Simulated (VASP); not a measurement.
System: SiC (Moissanite), space group P3m1.

```xyz
4
Lattice="3.0639 0.0000 0.0000 -1.5320 2.6534 0.0000 0.0000 0.0000 5.0290" Properties=species:S:1:pos:R:3 pbc="T T T"
Si    1.5320    0.8845    2.5376
Si    0.0000    1.7690    0.0233
C     1.5320    0.8845    4.4173
C     0.0000    1.7690    1.9232
```

Level of theory: LDA, displaced atoms; plane waves and PAW (Si, C), in VASP 6.6.1. Run with mode (cm-1) 837.49, amplitude 0.05, one of each group on, PAW datasets (Si, C), PAW release PBE 64, 8×8×5 k-mesh, ENCUT 520 eV, ISMEAR 0, SIGMA 0.01 eV.

Q: Give the electronic dielectric tensor with local fields at this level of theory.

With one main axis (trigonal system), two principal values must be equal and the third, along that axis, is free. The principal values of the electronic dielectric tensor with local fields are 7.01, 7.01 and 7.28.

Electronic dielectric tensor with local fields:

```
7.01 0.00 0.00
0.00 7.01 0.00
0.00 0.00 7.28
```

The run (VASP, dielectric response, LDA, SiC, 4 atoms, k-mesh 8×8×5, cutoff 520 eV) took 58 s on 2 MPI ranks of Intel Xeon 6975P-C (Granite Rapids), shared host.

[Lines on the potential files, build, host, timing and source positions are cut from VASP's logs without a mark.]

[Logs are printed without paths, hosts, clocks, repeated set-up lines and the standing remarks that a program may print on its own settings, such as how far it seeks lower states.]

[Hosts, paths, dates, database ids (printed as entryN), source tags and the programs' standing remarks are cut or masked in the printed files.]
